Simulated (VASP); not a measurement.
# ZrPbO3 (R-3m) in VASP: a series of runs

One crystal, ZrPbO3, is run at these levels: PBE; tasks: single point.

Program: VASP 6.6.1. These are calculated values, not measurements. Logs are shortened: lines on timing, memory, paths and dates and some standing lists are left out, and cuts for length are marked.

## (1) The crystal as given

The structure is trigonal, space group R-3m (No. 166). The conventional cell has a = 6.672 Å, b = 6.672 Å, c = 5.802 Å, α = 90.00°, β = 90.00°, γ = 120.00°. Zr (site symmetry -3m) is surrounded by 6 O at 2.16 Å. Pb (site symmetry -3m) is surrounded by 6 O at 2.73 Å and 2 Zr at 2.90 Å. O (site symmetry 2/m) is surrounded by 2 Zr at 2.16 Å.

The cell comes from a database or a generator and needn't be the stable form of this composition.

## (2) Single point, PBE

Contents of INCAR:

```
SYSTEM = ZrPbO3
ALGO = Fast
EDIFF = 1E-7
ENCUT = 520
GGA = PE
ISIF = 2
ISMEAR = 0
LASPH = .TRUE.
LCHARG = .FALSE.
LREAL = .FALSE.
LWAVE = .FALSE.
NBANDS = 30
NELM = 100
PREC = Accurate
SIGMA = 0.05
```

Contents of KPOINTS:

```
k-points
0
G
  8 8 8
  0 0 0
```

Contents of POSCAR:

```
ZrPbO3
1.0
    4.2618739330     -0.4560676902     -0.4560676902
   -0.4560676902      4.2618739330     -0.4560676902
   -0.4560676902     -0.4560676902      4.2618739330
Zr Pb O
1 1 3
Direct
    0.0000000000      0.0000000000      0.0000000000
    0.5000000000      0.5000000000      0.5000000000
    0.5000000000      0.0000000000      0.0000000000
    0.0000000000      0.0000000000      0.5000000000
    0.0000000000      0.5000000000      0.0000000000
```

Potentials or basis: VASP PAW PBE potentials, release 64 (Zr_sv, Pb_d, O).

The run is started by

```console
cat potpaw_PBE.64/Zr_sv/POTCAR potpaw_PBE.64/Pb_d/POTCAR potpaw_PBE.64/O/POTCAR > POTCAR
mpirun -np 1 vasp_std > vasp.out
```

OUTCAR:

```text
SYSTEM = ZrPbO3
   EDIFF = 1E-7
   ENCUT = 520
   GGA = PE
   ISIF = 2
   ISMEAR = 0
   LASPH = .TRUE.
   LREAL = .FALSE.
   NELM = 100
   PREC = Accurate

 ion  position               nearest neighbor table
   1  0.000  0.000  0.000-   3 2.16   4 2.16   5 2.16   4 2.16   5 2.16   3 2.16   2 2.90   2 2.90
                             2 3.97   2 3.97   2 3.97   2 3.97   2 3.97   2 3.97
   2  0.500  0.500  0.500-   3 2.73   4 2.73   5 2.73   3 2.73   5 2.73   4 2.73   1 2.90   1 2.90
                             1 3.97   1 3.97   1 3.97   1 3.97   1 3.97   1 3.97
   3  0.500  0.000  0.000-   1 2.16   1 2.16   2 2.73   2 2.73
   4  0.000  0.000  0.500-   1 2.16   1 2.16   2 2.73   2 2.73
   5  0.000  0.500  0.000-   1 2.16   1 2.16   2 2.73   2 2.73

  LATTYP: Found a trigonal (rhomboedric) cell.
 ALAT       =     4.3104019415
 COS(alpha) =    -0.1980352222

  Lattice vectors:

 A1 = (   4.2618739330,  -0.4560676902,  -0.4560676902)
 A2 = (  -0.4560676902,   4.2618739330,  -0.4560676902)
 A3 = (  -0.4560676902,  -0.4560676902,   4.2618739330)

Analysis of symmetry for initial positions (statically):
=====================================================================
 Subroutine PRICEL returns:
 Original cell was already a primitive cell.

 Routine SETGRP: Setting up the symmetry group for a
 trigonal (rhombohedral) supercell.

 Subroutine GETGRP returns: Found 12 space group operations
 (whereof 12 operations were pure point group operations)
 out of a pool of 12 trial point group operations.

The static configuration has the point symmetry D_3d.

Analysis of symmetry for dynamics (positions and initial velocities):
=====================================================================
 Subroutine PRICEL returns:
 Original cell was already a primitive cell.

 Routine SETGRP: Setting up the symmetry group for a
 trigonal (rhombohedral) supercell.

 Subroutine GETGRP returns: Found 12 space group operations
 (whereof 12 operations were pure point group operations)
 out of a pool of 12 trial point group operations.

The dynamic configuration has the point symmetry D_3d.

 Subroutine INISYM returns: Found 12 space group operations
 (whereof 12 operations are pure point group operations),
 and found     1 'primitive' translations

----------------------------------------------------------------------------------------

                                     Primitive cell

  volume of cell :      74.5617

  direct lattice vectors                    reciprocal lattice vectors
     4.261873933 -0.456067690 -0.456067690     0.240814814  0.028857974  0.028857974
    -0.456067690  4.261873933 -0.456067690     0.028857974  0.240814814  0.028857974
    -0.456067690 -0.456067690  4.261873933     0.028857974  0.028857974  0.240814814

  length of vectors
     4.310401941  4.310401941  4.310401941     0.244248521  0.244248521  0.244248521

  position of ions in fractional coordinates (direct lattice)
     0.000000000  0.000000000  0.000000000
     0.500000000  0.500000000  0.500000000
     0.500000000  1.000000000  0.000000000
     0.000000000  0.000000000  0.500000000
     1.000000000  0.500000000  0.000000000

  ion indices of the primitive-cell ions
   primitive index   ion index
                 1           1
                 2           2
                 3           3
                 4           4
                 5           5

----------------------------------------------------------------------------------------

 KPOINTS: k-points

Automatic generation of k-mesh.
 Grid dimensions read from file:
 generate k-points for:    8    8    8

 Generating k-lattice:

  Cartesian coordinates                     Fractional coordinates (reciprocal lattice)
     0.030101852  0.003607247  0.003607247     0.125000000 -0.000000000  0.000000000
     0.003607247  0.030101852  0.003607247    -0.000000000  0.125000000  0.000000000
     0.003607247  0.003607247  0.030101852     0.000000000  0.000000000  0.125000000

  Length of vectors
     0.030531065  0.030531065  0.030531065

  Shift w.r.t. Gamma in fractional coordinates (k-lattice)
     0.000000000  0.000000000  0.000000000

 Subroutine IBZKPT returns following result:
 ===========================================

 Found     65 irreducible k-points:

 Following reciprocal coordinates:
            Coordinates               Weight
  0.000000  0.000000  0.000000      1.000000
  0.125000  0.000000  0.000000      6.000000
  0.250000  0.000000  0.000000      6.000000
  0.375000  0.000000  0.000000      6.000000
  0.500000  0.000000  0.000000      3.000000
  0.125000  0.125000  0.000000      6.000000
[... 16 lines left out ...]
  0.250000  0.125000  0.125000      6.000000
  0.375000  0.125000  0.125000      6.000000
 [... further k-points ...]
   k-points           NKPTS =     65   k-points in BZ     NKDIM =     65   number of bands    NBANDS=     30
   number of dos      NEDOS =    301   number of ions     NIONS =      5
   total plane-waves  NPLWV =  32768
   dimension x,y,z NGX =    32 NGY =   32 NGZ =   32
   dimension x,y,z NGXF=    64 NGYF=   64 NGZF=   64
   ions per type =               1   1   3
   NGX,Y,Z   is equivalent  to a cutoff of  12.34, 12.34, 12.34 a.u.
   NGXF,Y,Z  is equivalent  to a cutoff of  24.68, 24.68, 24.68 a.u.
 SYSTEM =  ZrPbO3
   PREC   = accura    normal or accurate (medium, high low for compatibility)
   ISTART =      0    job   : 0-new  1-cont  2-samecut
   ICHARG =      2    charge: 1-file 2-atom 10-const
   ISPIN  =      1    spin polarized calculation?
   LNONCOLLINEAR =      F non collinear calculations
   LSORBIT =      F    spin-orbit coupling
   LASPH  =      T    aspherical Exc in radial PAW
   ENCUT  =  520.0 eV  38.22 Ry    6.18 a.u.   8.01  8.01  8.01*2*pi/ulx,y,z
   NELM   =    100;   NELMIN=  2; NELMDL= -5     # of ELM steps
   EDIFF  = 0.1E-06   stopping-criterion for ELM
   LREAL  =      F    real-space projection
   EDIFFG = 0.1E-05   stopping-criterion for IOM
   NSW    =      0    number of steps for IOM
   IBRION =     -1    ionic relax: 0-MD 1-quasi-New 2-CG
   NFREE  =      0    steps in history (QN), initial steepest desc. (CG)
   ISIF   =      2    stress and relaxation
   ISYM   =      2    0-nonsym 1-usesym 2-fastsym
   POTIM  = 0.5000    time-step for ionic-motion
   TEBEG  =    0.0;   TEEND  =   0.0 temperature during run
   PSTRESS=    0.0 pullay stress
   NELECT =      44.0000    total number of electrons
   NUPDOWN=      -1.0000    fix difference up-down
   EMIN   =  10.00;   EMAX   =-10.00  energy-range for DOS
   EFERMI =   0.00;   METHOD = LEGACY
   ISMEAR =     0;   SIGMA  =   0.05  broadening in eV -4-tet -1-fermi 0-gaus
   EFERMI_NEDOS =   21; number of points for ismear=-14 and -15
   IALGO  =     68    algorithm
   IMIX   =      4    mixing-type and parameters
     AMIX     =   0.40;   BMIX     =  1.00
     AMIX_MAG =   1.60;   BMIX_MAG =  1.00
  volume/ion in A,a.u.               =      14.91       100.63
  Fermi-wavevector in a.u.,A,eV,Ry     =   1.373158  2.594892 25.654625  1.885562
  Thomas-Fermi vector in A             =   2.498700
   LORBIT       =      0    0 simple, 1 ext, 2 COOP (PROOUT), +10 PAW based schemes
   GGA     = PE    functional components
   LHFCALC =     F    Hartree Fock is set to
   AEXX    =    0.0000 exact exchange contribution
   IVDW    =     0    specifies the selected vdW correction
   LEPSILON=     F    determine dielectric tensor
   LRPA    =     F    only Hartree local field effects (RPA)
 non-spin polarized calculation
 RMM-DIIS sequential band-by-band and
 Gauss-broadening in eV      SIGMA  =   0.05
  energy-cutoff  :      520.00
  volume of cell :       74.56
 maximum number of plane-waves:      2042
   NGX = 15   NGY = 15   NGZ = 15

 number of electron      44.0000014 magnetization

 Free energy of the ion-electron system (eV)
  ---------------------------------------------------
  ext. energy  EPLUGINS =         0.00000000
  ---------------------------------------------------
  free energy    TOTEN  =       -36.82492930 eV

  energy without entropy =      -36.82452423  energy(sigma->0) =      -36.82472676

 E-fermi :   5.6360     XC(G=0): -10.7515

 val. band max:        5.6162293791   @ k =   0.5000   0.5000   0.3750
 cond. band min:       5.6929098517   @ k =   0.5000   0.5000   0.5000
 fundamental gap:      0.0766804726
 Fermi energy:         5.6359562115

 k-point     1 :       0.0000    0.0000    0.0000
  band No.  band energies     occupation
      1     -42.5928      2.00000
      2     -20.9625      2.00000
      3     -20.5402      2.00000
      4     -20.5402      2.00000
      5     -11.6532      2.00000
      6     -11.4173      2.00000
[... 22 lines left out ...]
     29      11.3835      0.00000
     30      11.3835      0.00000

 k-point     2 :       0.1250    0.0000    0.0000
  band No.  band energies     occupation
      1     -42.5924      2.00000
      2     -20.9708      2.00000
      3     -20.5598      2.00000
      4     -20.5398      2.00000
      5     -11.5865      2.00000
      6     -11.3817      2.00000
[... 22 lines left out ...]
     29      11.4614      0.00000
     30      11.9569      0.00000

 k-point     3 :       0.2500    0.0000    0.0000
  band No.  band energies     occupation
      1     -42.5916      2.00000
      2     -20.9926      2.00000
      3     -20.6038      2.00000
      4     -20.5389      2.00000
      5     -11.4461      2.00000
      6     -11.2798      2.00000
[... 22 lines left out ...]
     29      12.0356      0.00000
     30      13.1025      0.00000

 k-point     4 :       0.3750    0.0000    0.0000
  band No.  band energies     occupation
      1     -42.5908      2.00000
      2     -21.0174      2.00000
      3     -20.6433      2.00000
      4     -20.5380      2.00000
      5     -11.3170      2.00000
      6     -11.1755      2.00000
[... 616 lines left out ...]
     29      12.1398      0.00000
     30      12.5523      0.00000

 k-point    23 :       0.2500    0.1250    0.1250
  band No.  band energies     occupation
      1     -42.5909      2.00000
      2     -21.0125      2.00000
      3     -20.6146      2.00000
      4     -20.5685      2.00000
      5     -11.2012      2.00000
      6     -11.1448      2.00000
[... 22 lines left out ...]
     29      12.7326      0.00000
     30      13.4155      0.00000

 k-point    24 :       0.3750    0.1250    0.1250
  band No.  band energies     occupation
      1     -42.5902      2.00000
      2     -21.0235      2.00000
      3     -20.6551      2.00000
      4     -20.5669      2.00000
      5     -11.2072      2.00000
      6     -11.0880      2.00000
[... 22 lines left out ...]
     29      12.7782      0.00000
     30      14.1838      0.00000

 [... further k-points ...]
[... 5 lines left out ...]
  --------------------------------------------------------------------------------------
  -------------------------------------------------------------------------------------
  Total       -0.9189770     -0.9189770     -0.9189770      6.9357321      6.9357321      6.9357321
  in kB      -19.7469114    -19.7469114    -19.7469114    149.0345128    149.0345128    149.0345128
  external PRESSURE =     -19.7469114 kB  Pullay stress =       0.0000000 kB

 VOLUME and BASIS-vectors are now :
 -----------------------------------------------------------------------------
  energy-cutoff  :      520.00
  volume of cell :       74.56
      direct lattice vectors                 reciprocal lattice vectors
     4.261873933 -0.456067690 -0.456067690     0.240814814  0.028857974  0.028857974
    -0.456067690  4.261873933 -0.456067690     0.028857974  0.240814814  0.028857974
    -0.456067690 -0.456067690  4.261873933     0.028857974  0.028857974  0.240814814

 POSITION                                       TOTAL-FORCE (eV/Angst)
 -----------------------------------------------------------------------------------
      0.00000      0.00000      0.00000         0.000000      0.000000      0.000000
      1.67487      1.67487      1.67487        -0.000000      0.000000     -0.000000
      2.13094     -0.22803     -0.22803         0.000000     -0.000000      0.000000
     -0.22803     -0.22803      2.13094         0.000000     -0.000000      0.000000
     -0.22803      2.13094     -0.22803        -0.000000     -0.000000     -0.000000
 -----------------------------------------------------------------------------------
    total drift:                                0.000000      0.000000     -0.000000

  FREE ENERGIE OF THE ION-ELECTRON SYSTEM (eV)
  ---------------------------------------------------
  free  energy   TOTEN  =       -36.8249292983 eV

  energy  without entropy=      -36.8245242280  energy(sigma->0) =      -36.82472676
```

It took 3.5 min on 1 thread of AMD EPYC 9R45 (Zen 5), shared host; peak memory 0.25 GiB.

What came out:

```
Free energy            : -36.8249 eV
Pressure               : -2.0 GPa
Band gap on the k mesh : none (metal or under the smearing width)
```

Stress tensor (GPa, compression positive):
```
-1.97 14.90 14.90
14.90 -1.97 14.90
14.90 14.90 -1.97
```

Spin-orbit coupling is left out, which matters for the levels of Pb.

## (3) Single point, PBE

Contents of INCAR:

```
SYSTEM = ZrPbO3
  ALGO = Fast
  EDIFF = 1E-6
  ENCUT = 520
  GGA = PE
  ISIF = 2
  ISMEAR = 0
  LASPH = .True.
  LCHARG = .False.
  LREAL = .False.
  LWAVE = .False.
  NBANDS = 30
  NELM = 60
  PREC = Accurate
  SIGMA = 0.05
```

Contents of KPOINTS:

```
k-points
0
Gamma
  8 8 8
  0 0 0
```

POSCAR: that of step 2 with these lines changed.

```diff
@@ -2,5 +2,5 @@
 1.0
-    4.2618739330     -0.4560676902     -0.4560676902
-   -0.4560676902      4.2618739330     -0.4560676902
-   -0.4560676902     -0.4560676902      4.2618739330
+    4.2248081026      0.2640505064      0.2640505064
+    0.2640505064      4.2248081026      0.2640505064
+    0.2640505064      0.2640505064      4.2248081026
 Zr Pb O
```

Potentials or basis: VASP PAW PBE potentials, release 64 (Zr_sv, Pb_d, O).

The run is started by

```console
cat potpaw_PBE.64/Zr_sv/POTCAR potpaw_PBE.64/Pb_d/POTCAR potpaw_PBE.64/O/POTCAR > POTCAR
mpirun -np 1 vasp_std > vasp.out
```

Wall time 2.9 min (1 thread of AMD EPYC 9R45 (Zen 5), shared host); peak memory 0.25 GiB.

It converged, with:

* Free energy: -38.5445 eV
* Pressure: -2.4 GPa
* Band gap on the k mesh: 1.52 eV, indirect (least direct gap 1.76 eV)

Stress tensor (GPa, compression positive):
```
-2.38 -7.61 -7.61
-7.61 -2.38 -7.61
-7.61 -7.61 -2.38
```

Levels at points of the mesh, in eV from the valence-band top:
```csv
k point,band 18,band 19,band 20,band 21,band 22,band 23,band 24,band 25,band 26,band 27
"(0.00, 0.00, 0.00)",-1.34,-0.97,-0.79,-0.28,-0.28,2.98,2.98,3.62,4.93,6.52
"(0.50, 0.00, 0.00)",-1.60,-1.34,-1.03,-0.27,-0.24,1.52,3.25,4.64,4.79,5.92
"(0.50, 0.50, 0.00)",-2.27,-1.96,-1.39,-1.12,-0.04,3.41,4.05,4.57,4.88,5.17
"(0.50, 0.50, 0.50)",-3.92,-3.87,-0.30,0.00,0.00,4.34,5.89,5.89,6.15,6.15
```

Caveat: spin-orbit coupling is left out, which as a rule narrows the gap of such compounds by several tenths of an eV. A k mesh can miss the band edges.

## (4) Single point, PBE

Contents of INCAR:

```
SYSTEM = ZrPbO3
PREC = Accurate
ENCUT = 520
EDIFF = 1E-6
ISMEAR = 0
SIGMA = 0.05
LREAL = .FALSE.
LASPH = .TRUE.
NELM = 100
ALGO = Fast
ISIF = 2
LWAVE = .FALSE.
LCHARG = .FALSE.
GGA = PE
NBANDS = 30
```

Contents of KPOINTS:

```
Automatic mesh
0
G
  8 8 8
  0 0 0
```

POSCAR: that of step 3 with these lines changed.

```diff
@@ -2,5 +2,5 @@
 1.0
-    4.2248081026      0.2640505064      0.2640505064
-    0.2640505064      4.2248081026      0.2640505064
-    0.2640505064      0.2640505064      4.2248081026
+    4.4191027369     -0.8838205474     -0.8838205474
+   -0.8838205474      4.4191027369     -0.8838205474
+   -0.8838205474     -0.8838205474      4.4191027369
 Zr Pb O
```

The run is started by

```console
cat potpaw_PBE.64/Zr_sv/POTCAR potpaw_PBE.64/Pb_d/POTCAR potpaw_PBE.64/O/POTCAR > POTCAR
mpirun -np 1 vasp_std > vasp.out
```

Run time: 8.4 min. Hardware: 1 thread of AMD EPYC 9R45 (Zen 5), shared host; peak memory 0.28 GiB.

The run converged. Its results:

```yaml
Free_energy: -28.0166 eV
Pressure: 18.4 GPa
Band_gap_on_the_k_mesh: none (metal or under the smearing width)
```

Stress tensor (GPa, compression positive):
```
18.44 46.88 46.88
46.88 18.44 46.88
46.88 46.88 18.44
```

Levels at points of the mesh, in eV from the Fermi level:
```
           k point  band 19  band 20  band 21  band 22  band 23  band 24  band 25  band 26
(0.00, 0.00, 0.00)    -2.74    -0.42     0.04     0.04     1.59     1.59     3.99     3.99
(0.50, 0.00, 0.00)    -2.01    -1.79    -1.09    -0.89     0.10     0.35     1.75     4.36
(0.50, 0.00, 0.50)    -1.85    -1.67    -0.86     0.02     2.32     3.01     3.22     3.85
(0.50, 0.50, 0.50)    -3.57    -0.27    -0.27     0.05     0.30     2.76     2.76     6.30
```

Caveat: so large a pressure means that the cell lies far from this level's equilibrium, or that cutoff or potentials fall short. The run has no spin-orbit coupling, so splittings on Pb are missing.
